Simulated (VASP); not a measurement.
# A VASP study of CdGeAs2 (PBEsol): structure first, properties next, part 3 of 6

How well does PBEsol reproduce what experiment finds for CdGeAs2? The cell is relaxed first, and properties follow on it. The start is a computed cell from the Materials Project.

VASP 6.6.1; PBEsol; plane waves and PAW (Cd, Ge_d, As).

So far, gap on the k-mesh (eV): step 2 (relaxing cell and atoms (PBEsol)) 0.222; step 3 (second relaxation) 0.222. The relaxed cell has a = 5.949, c = 11.290 Å (conventional setting).

## 5. Band structure (PBEsol)

Levels along the symmetry lines show where the bands peak and cross; KPOINTS_OPT computes them in the converged potential.

Contents of INCAR:

```
SYSTEM = CdGeAs2
PREC = Accurate
ENCUT = 410
EDIFF = 1E-06
NELM = 100
ISMEAR = 0
SIGMA = 0.05
LREAL = .FALSE.
ALGO = Normal
GGA = PS
NBANDS = 56
LORBIT = 11
LWAVE = .FALSE.
LCHARG = .FALSE.
KPAR = 4
```

Contents of POSCAR:

```
CdGeAs2
1.0
   -2.9742578741      2.9742578741      5.6449575746
    2.9742578741     -2.9742578741      5.6449575746
    2.9742578741      2.9742578741     -5.6449575746
Cd Ge As
2 2 4
Direct
    0.2500000000      0.7500000000      0.5000000000
    0.5000000000      0.5000000000      0.0000000000
    0.0000000000      0.0000000000      0.0000000000
    0.7500000000      0.2500000000      0.5000000000
    0.8750000000      0.3494556532      0.9744556532
    0.6505443468      0.6250000000      0.5255443468
    0.3750000000      0.9005443468      0.0255443468
    0.0994556532      0.1250000000      0.4744556532
```

Contents of KPOINTS:

```
Automatic mesh
0
Gamma
5 5 5
0 0 0
```

Contents of KPOINTS_OPT:

```
Line mode
12
Line-mode
Reciprocal
  0.00000000   0.00000000   0.00000000 GAMMA
  0.00000000   0.00000000   0.50000000 X

  0.00000000   0.00000000   0.50000000 X
 -0.13880525   0.13880525   0.50000000 Y

 -0.13880525   0.13880525   0.50000000 Y
 -0.31940262   0.31940262   0.31940262 S

 -0.31940262   0.31940262   0.31940262 S
  0.00000000   0.00000000   0.00000000 GAMMA

  0.00000000   0.00000000   0.00000000 GAMMA
  0.50000000   0.50000000  -0.50000000 Z

  0.50000000   0.50000000  -0.50000000 Z
  0.31940262   0.68059738  -0.31940262 S1

  0.31940262   0.68059738  -0.31940262 S1
  0.00000000   0.50000000   0.00000000 N

  0.00000000   0.50000000   0.00000000 N
  0.25000000   0.25000000   0.25000000 P

  0.25000000   0.25000000   0.25000000 P
  0.50000000   0.50000000  -0.13880525 Y1

  0.50000000   0.50000000  -0.13880525 Y1
  0.50000000   0.50000000  -0.50000000 Z

  0.00000000   0.00000000   0.50000000 X
  0.25000000   0.25000000   0.25000000 P
```

PAW data sets: Cd, Ge_d and As (PBE family, release 64).

The run is started by

```bash
mpirun -np 4 vasp_std
```

Output:

```text
[... set-up lines as in an earlier step ...]
 entering main loop
       N       E                     dE             d eps       ncg     rms          rms(c)
DAV:   1     0.619850955425E+03    0.61985E+03   -0.27825E+04  2688   0.186E+03
DAV:   2     0.633314346849E+02   -0.55652E+03   -0.52128E+03  2072   0.647E+02
DAV:   3    -0.288308720218E+02   -0.92162E+02   -0.90766E+02  2248   0.141E+02
DAV:   4    -0.340258107214E+02   -0.51949E+01   -0.51812E+01  2392   0.386E+01
DAV:   5    -0.341281537263E+02   -0.10234E+00   -0.10233E+00  2264   0.559E+00    0.870E+00
DAV:   6    -0.332335812315E+02    0.89457E+00   -0.12119E+00  2360   0.927E+00    0.686E+00
DAV:   7    -0.331322648920E+02    0.10132E+00   -0.61195E-01  2472   0.297E+00    0.271E+00
DAV:   8    -0.331222882381E+02    0.99767E-02   -0.71499E-02  2320   0.177E+00    0.493E-01
DAV:   9    -0.331214685361E+02    0.81970E-03   -0.82775E-03  2360   0.782E-01    0.104E-01
DAV:  10    -0.331213299923E+02    0.13854E-03   -0.89682E-04  2240   0.236E-01    0.520E-02
DAV:  11    -0.331214139618E+02   -0.83969E-04   -0.32258E-04  2312   0.773E-02    0.252E-02
DAV:  12    -0.331214090953E+02    0.48665E-05   -0.45269E-05  2144   0.439E-02    0.145E-02
DAV:  13    -0.331214108033E+02   -0.17080E-05   -0.43454E-06  2056   0.111E-02    0.570E-03
DAV:  14    -0.331214101839E+02    0.61935E-06   -0.12578E-06  1728   0.693E-03
   1 F= -.33121410E+02 E0= -.33121408E+02  d E =-.471514E-05
 Start KPOINTS_OPT (optional k-point list driver)
k-point batch [1-18\132]
       N       E                     dE             ncg
DAV:   1     0.690096993260E+03   -0.18013E+05     2672
DAV:   2    -0.937755951132E+04   -0.10068E+05     2032
DAV:   3    -0.110628768899E+05   -0.16853E+04     2312
DAV:   4    -0.111585848138E+05   -0.95708E+02     2400
DAV:   5    -0.111604324903E+05   -0.18477E+01     2296
DAV:   6    -0.111604748707E+05   -0.42380E-01     2416
DAV:   7    -0.111604765047E+05   -0.16340E-02     2288
DAV:   8    -0.111604765981E+05   -0.93387E-04     2504
DAV:   9    -0.111604766016E+05   -0.35666E-05     1712
DAV:  10    -0.111604766019E+05   -0.20992E-06     1432
[...]
k-point batch [127-132\132]
       N       E                     dE             ncg
DAV:   1     0.165300020777E+05   -0.90959E+04      880
DAV:   2     0.131232396012E+05   -0.34068E+04      672
DAV:   3     0.125427511223E+05   -0.58049E+03      752
DAV:   4     0.125087125423E+05   -0.34039E+02      784
DAV:   5     0.125080365199E+05   -0.67602E+00      760
DAV:   6     0.125080213168E+05   -0.15203E-01      784
DAV:   7     0.125080206994E+05   -0.61741E-03      760
DAV:   8     0.125080206633E+05   -0.36039E-04      800
DAV:   9     0.125080206612E+05   -0.20991E-05      600
DAV:  10     0.125080206612E+05   -0.71710E-07      464
```

Elapsed: 3.1 min, on 4 MPI ranks of AMD EPYC 9R45, shared host; peak memory 1.8 GiB; 11 min of CPU time.

Parts of OUTCAR (step 5):

```text
   k-points           NKPTS =     18   k-points in BZ     NKDIM =     18   number of bands    NBANDS=     56

   NELECT =      72.0000    total number of electrons

 E-fermi :   2.9314

 k-point     2 :       0.2000    0.0000   -0.0000
  band No.  band energies     occupation
    ...
     32       0.7128      2.00000
     33       0.8258      2.00000
     34       1.2176      2.00000
     35       2.3606      2.00000
     36       2.7735      1.99999
     37       4.1464      0.00000
     38       4.7730      0.00000
     39       5.1055      0.00000
     40       5.4830      0.00000
     41       5.8150      0.00000
    ...

  Total       -0.0454280     -0.0454280      0.0341966      0.0000000      0.0000000      0.0000000
  in kB       -0.3643817     -0.3643817      0.2742939      0.0000000      0.0000000      0.0000000
  external PRESSURE =      -0.1514899 kB  Pullay stress =       0.0000000 kB

 POSITION                                       TOTAL-FORCE (eV/Angst)
 -----------------------------------------------------------------------------------
      2.97426      0.00000      2.82248        -0.000000      0.000000      0.000000
      0.00000      0.00000      5.64496        -0.000000      0.000000      0.000000
      0.00000      0.00000      0.00000        -0.000000      0.000000     -0.000000
      0.00000      2.97426      2.82248        -0.000000      0.000000     -0.000000
      1.33518      4.46139      1.41124        -0.001725      0.000000      0.000000
      1.48713      1.63908      4.23372        -0.000000      0.001725      0.000000
      1.63908     -1.48713      7.05620         0.001725      0.000000      0.000000
      1.48713      1.33518     -1.41124        -0.000000     -0.001725      0.000000
 -----------------------------------------------------------------------------------
    total drift:                               -0.000007     -0.000007     -0.000001

  FREE ENERGIE OF THE ION-ELECTRON SYSTEM (eV)
  ---------------------------------------------------
  free  energy   TOTEN  =       -33.1214101839 eV

  energy  without entropy=      -33.1214054688  energy(sigma->0) =      -33.12140783

[... 11 parts as in an earlier step ...]

[... 5 further parts left out ...]
```

Spin-orbit coupling is off here; it would split degenerate levels, and it lifts a valence top of As and Ge p states by about 0.1 eV.

This step gave:

| Quantity | Value |
| --- | --- |
| SCF cycles | 14 |
| bands | 56 |
| pressure | -0.01515 GPa |
| least gap on mesh and path | 0.04060 eV |
| least direct gap on mesh and path | 0.2159 eV |
| valence top at k | -0.02904, 0.02904, 0.02904 |
| least direct gap at k | -0.02904, 0.02904, 0.02904 |

The electronic bands at the labelled points (eV, zero at the valence-band top; v1 is the highest filled band, c1 the lowest empty one):

```csv
point,v4,v3,v2,v1,c1,c2,c3,c4
Γ,-2.27,-0.27,-0.18,-0.18,0.04,1.17,1.59,2.81
0.55 of the way,-1.80,-1.53,-1.18,-0.45,1.39,1.59,2.36,2.89
X,-1.17,-1.17,-0.65,-0.65,0.56,0.56,2.38,2.38
0.45 of the way,-1.19,-1.19,-0.74,-0.74,0.66,0.66,2.54,2.54
Y,-1.26,-1.26,-0.99,-0.99,0.98,0.98,2.85,2.85
0.55 of the way,-1.98,-1.79,-1.09,-0.71,1.45,1.61,2.16,2.79
S,-2.15,-1.88,-1.08,-0.58,1.30,1.89,1.99,2.66
0.45 of the way,-2.09,-1.49,-1.14,-0.60,1.52,2.26,2.40,2.74
Γ,-2.27,-0.27,-0.18,-0.18,0.04,1.17,1.59,2.81
0.45 of the way,-2.06,-1.76,-0.70,-0.70,1.34,1.48,1.86,2.36
Z,-1.93,-1.93,-1.10,-1.10,1.25,1.25,1.47,1.47
0.55 of the way,-2.22,-1.50,-1.48,-0.90,1.16,1.65,1.82,1.98
S1,-2.15,-1.88,-1.08,-0.58,1.30,1.89,1.99,2.66
0.55 of the way,-2.20,-1.76,-1.23,-0.57,1.51,1.90,2.27,3.08
N,-2.22,-1.63,-1.36,-0.76,1.73,1.94,2.55,3.31
0.45 of the way,-1.87,-1.44,-1.17,-0.89,1.34,1.74,2.36,2.99
P,-1.10,-1.10,-1.07,-1.07,1.30,1.30,1.96,1.96
0.45 of the way,-1.25,-1.18,-0.96,-0.82,0.78,1.18,2.31,2.35
Y1,-1.26,-1.26,-0.99,-0.99,0.98,0.98,2.85,2.85
0.45 of the way,-1.67,-1.67,-1.21,-1.21,1.51,1.51,2.17,2.17
Z,-1.93,-1.93,-1.10,-1.10,1.25,1.25,1.47,1.47
jump to X,-1.17,-1.17,-0.65,-0.65,0.56,0.56,2.38,2.38
0.45 of the way,-1.16,-1.16,-0.84,-0.84,0.86,0.86,2.25,2.25
P,-1.10,-1.10,-1.07,-1.07,1.30,1.30,1.96,1.96
```

Of the projections kept (Cd, Ge, As), the largest for each band there; the rest of the weight can lie on other orbitals:

```csv
point,v4,v3,v2,v1,c1,c2,c3,c4
Γ,As 0.65,As 0.51,As 0.73,As 0.73,As 0.76,Ge 0.43,As 0.42,Ge 0.64
X,As 0.67,As 0.67,As 0.72,As 0.72,As 0.47,As 0.47,As 0.40,As 0.40
Y,As 0.66,As 0.66,As 0.66,As 0.66,As 0.53,As 0.53,Ge 0.41,Ge 0.41
S,As 0.62,As 0.70,As 0.64,As 0.73,As 0.50,As 0.56,As 0.49,As 0.40
Γ,As 0.65,As 0.51,As 0.73,As 0.73,As 0.76,Ge 0.43,As 0.42,Ge 0.64
Z,As 0.60,As 0.60,As 0.74,As 0.74,As 0.51,As 0.51,As 0.40,As 0.40
```

The path lowers the gap by 0.18 eV against the mesh alone, so a band edge lies off the mesh.

## 6. Total and projected DOS (PBEsol)

A density of states needs more k-points than a total energy; ISMEAR = -5 takes tetrahedra, and LORBIT projects the states on the PAW spheres. The mesh is finer than in the run before.

INCAR, as its differences from that of step 5:

```diff
@@ -5,3 +5,3 @@
 NELM = 100
-ISMEAR = 0
+ISMEAR = -5
 SIGMA = 0.05
@@ -15 +15,2 @@
 KPAR = 4
+NEDOS = 2001
```

POSCAR is that of step 5.

Contents of KPOINTS:

```
Automatic mesh
0
Gamma
8 8 8
0 0 0
```

The run is started by

```bash
mpirun -np 4 vasp_std
```

Output:

```text
[... set-up lines as in an earlier step ...]
 entering main loop
       N       E                     dE             d eps       ncg     rms          rms(c)
DAV:   1     0.627674952417E+03    0.62767E+03   -0.27711E+04  8776   0.183E+03
DAV:   2     0.653908554880E+02   -0.56228E+03   -0.52703E+03  6672   0.654E+02
DAV:   3    -0.285903882913E+02   -0.93981E+02   -0.92481E+02  7544   0.142E+02
DAV:   4    -0.340254475163E+02   -0.54351E+01   -0.54213E+01  7736   0.393E+01
DAV:   5    -0.341332228243E+02   -0.10778E+00   -0.10776E+00  7576   0.571E+00    0.870E+00
DAV:   6    -0.332386442039E+02    0.89458E+00   -0.12133E+00  7720   0.927E+00    0.687E+00
DAV:   7    -0.331374346328E+02    0.10121E+00   -0.61552E-01  8120   0.297E+00    0.271E+00
DAV:   8    -0.331274642902E+02    0.99703E-02   -0.71523E-02  7664   0.177E+00    0.494E-01
DAV:   9    -0.331266351111E+02    0.82918E-03   -0.82841E-03  7736   0.783E-01    0.105E-01
DAV:  10    -0.331264923607E+02    0.14275E-03   -0.89881E-04  7368   0.237E-01    0.520E-02
DAV:  11    -0.331265764868E+02   -0.84126E-04   -0.32441E-04  7632   0.771E-02    0.252E-02
DAV:  12    -0.331265714754E+02    0.50114E-05   -0.45426E-05  7000   0.439E-02    0.144E-02
DAV:  13    -0.331265731816E+02   -0.17062E-05   -0.43537E-06  6728   0.112E-02    0.572E-03
DAV:  14    -0.331265725533E+02    0.62835E-06   -0.12664E-06  5488   0.698E-03
   1 F= -.33126573E+02 E0= -.33126573E+02  d E =0.000000E+00
```

Wall time 1.7 min (4 MPI ranks); peak memory 2.3 GiB.

Parts of OUTCAR (step 6):

```text
   k-points           NKPTS =     59   k-points in BZ     NKDIM =     59   number of bands    NBANDS=     56

   NELECT =      72.0000    total number of electrons

 E-fermi :   2.9076

 k-point     1 :       0.0000    0.0000    0.0000
  band No.  band energies     occupation
    ...
     32       0.7315      2.00000
     33       0.7315      2.00000
     34       2.7254      2.00000
     35       2.8163      2.00000
     36       2.8163      2.00000
     37       3.0388      0.00000
     38       4.1630      0.00000
     39       4.5893      0.00000
     40       5.8087      0.00000
     41       5.8087      0.00000
    ...

  Total       -0.0830696     -0.0830696      0.0236187      0.0000000      0.0000000      0.0000000
  in kB       -0.6663075     -0.6663075      0.1894473      0.0000000      0.0000000      0.0000000
  external PRESSURE =      -0.3810559 kB  Pullay stress =       0.0000000 kB

 POSITION                                       TOTAL-FORCE (eV/Angst)
 -----------------------------------------------------------------------------------
      2.97426      0.00000      2.82248        -0.000000     -0.000000     -0.000000
      0.00000      0.00000      5.64496         0.000000     -0.000000     -0.000000
      0.00000      0.00000      0.00000        -0.000000     -0.000000      0.000000
      0.00000      2.97426      2.82248         0.000000     -0.000000     -0.000000
      1.33518      4.46139      1.41124        -0.002715     -0.000000      0.000000
      1.48713      1.63908      4.23372         0.000000      0.002715     -0.000000
      1.63908     -1.48713      7.05620         0.002715     -0.000000     -0.000000
      1.48713      1.33518     -1.41124        -0.000000     -0.002715      0.000000
 -----------------------------------------------------------------------------------
    total drift:                               -0.000007     -0.000007     -0.000001

  FREE ENERGIE OF THE ION-ELECTRON SYSTEM (eV)
  ---------------------------------------------------
  free  energy   TOTEN  =       -33.1265725533 eV

  energy  without entropy=      -33.1265725533  energy(sigma->0) =      -33.12657255

[... 7 parts as in an earlier step ...]

[... 9 further parts left out ...]
```

This step gave:

```yaml
irreducible_k_points: 59
free_energy_toten: -33.13 eV
fermi_energy: 2.908 eV
pressure: -0.03811 GPa
valence_top_at_k: 0.125, 0, 0
least_direct_gap_at_k: 0, 0, 0
gap_on_the_k_mesh: 0.1363 eV
least_direct_gap_on_the_k_mesh: 0.2225 eV
```

The density of states has structure finer than the step of the table below, so its rows give means over 0.5 eV, whole bins alone (the curve runs from -12.0 to 3.05 eV). Peaks (eV: height): total -10.82: 19.8, -8.59: 15.2, -8.36: 48.8, -8.20: 64.1; As p -3.27: 1.95, -1.50: 1.98, -0.96: 1.76, -0.57: 2.48; Ge p -3.89: 0.742, -3.66: 0.876, -3.27: 1.25, 2.51: 1.14; Cd s -10.90: 0.289, -4.27: 0.879, -3.27: 0.393, 2.51: 0.456; As s -11.59: 1.65, -10.82: 10.7.

States under -12.0 eV and over 3.0 eV are left out. Density of states against energy, zero at the valence-band top; means over each step; values in states/eV/cell:

```csv
energy (eV),total,As p,Ge p,Cd s,As s,Ge s,Cd d
-11.5,2.54,0.0257,0.0401,0.0128,1.09,0.377,0.107
-11.0,7.63,0.00700,0.244,0.103,4.09,0.0516,0.576
-10.5,0.850,2.5e-4,0.0277,0.00248,0.458,2.9e-4,0.0902
-10.0,0,0,0,0,0,0,0
-9.5,7.4e-4,6.3e-5,0,0,1.2e-5,3.4e-4,8.7e-5
-9.0,1.14,0.0759,0.00400,6.9e-4,0.0367,0.335,0.410
-8.5,20.7,0.397,0.0246,0.0136,0.136,0.772,17.4
-8.0,18.3,0.121,0.0674,0.0234,0.325,0.121,16.4
-7.5,3.20,0.161,0.0873,0.0188,0.421,0.495,1.30
-7.0,1.03,0.0792,0.0332,0.0190,0.153,0.224,0.210
-6.5,2.84,0.256,0.0853,0.115,0.418,0.677,0.353
-6.0,0.614,0.0512,0.0199,0.0157,0.105,0.150,0.0850
-5.5,0,0,0,0,0,0,0
-5.0,0.859,0.167,0.0651,0.127,0.0117,0.00393,0.0139
-4.5,3.46,0.696,0.260,0.504,0.0674,0.0170,0.0648
-4.0,4.00,0.876,0.498,0.316,0.0875,0.0353,0.0777
-3.5,4.87,1.18,0.777,0.207,0.0682,0.0326,0.0815
-3.0,4.82,1.23,0.718,0.172,0.0686,0.0216,0.0920
-2.5,4.66,1.21,0.551,0.110,0.136,0.0631,0.124
-2.0,4.27,1.22,0.436,0.0620,0.0818,0.0392,0.107
-1.5,4.67,1.43,0.267,0.0679,0.0849,0.0397,0.115
-1.0,4.07,1.36,0.212,0.0378,0.0528,0.0238,0.128
-0.5,3.89,1.44,0.140,0.0136,0.0220,0.0143,0.143
0.0,0.343,0.137,0.0148,4.1e-4,0.00123,6.7e-4,0.0143
0.5,0.0231,0.00621,6.8e-4,0.00113,0.00212,0.00202,4.4e-4
1.0,1.29,0.278,0.0416,0.0490,0.108,0.159,0.0188
1.5,4.95,1.05,0.213,0.0654,0.249,0.558,0.0955
2.0,3.15,0.444,0.294,0.0701,0.173,0.207,0.0531
2.5,4.91,0.425,0.698,0.293,0.343,0.0768,0.0534
```

The gap on this mesh is 0.14 eV, over the 0.04 eV of the band run, since this mesh misses a band edge. In the top eV of the valence band the largest shares in the PAW spheres are As p 36 %. The rest lies in smaller channels or between the spheres.

(Part 3 of 6 ends here.)

[Lines on the potential files, build, host, timing and source positions are cut from VASP's logs without a mark.]

[Logs are printed without paths, hosts, clocks, repeated set-up lines and the standing remarks that a program may print on its own settings, such as how far it seeks lower states.]

[Hosts, paths, dates, database ids (printed as entryN), source tags and the programs' standing remarks are cut or masked in the printed files.]

[A measured line is paired with the nearest computed mode of its activity, which favours agreement.]

[In band tables of VASP the shares of atoms and orbitals are scaled to a sum of 1 inside the atoms' spheres.]
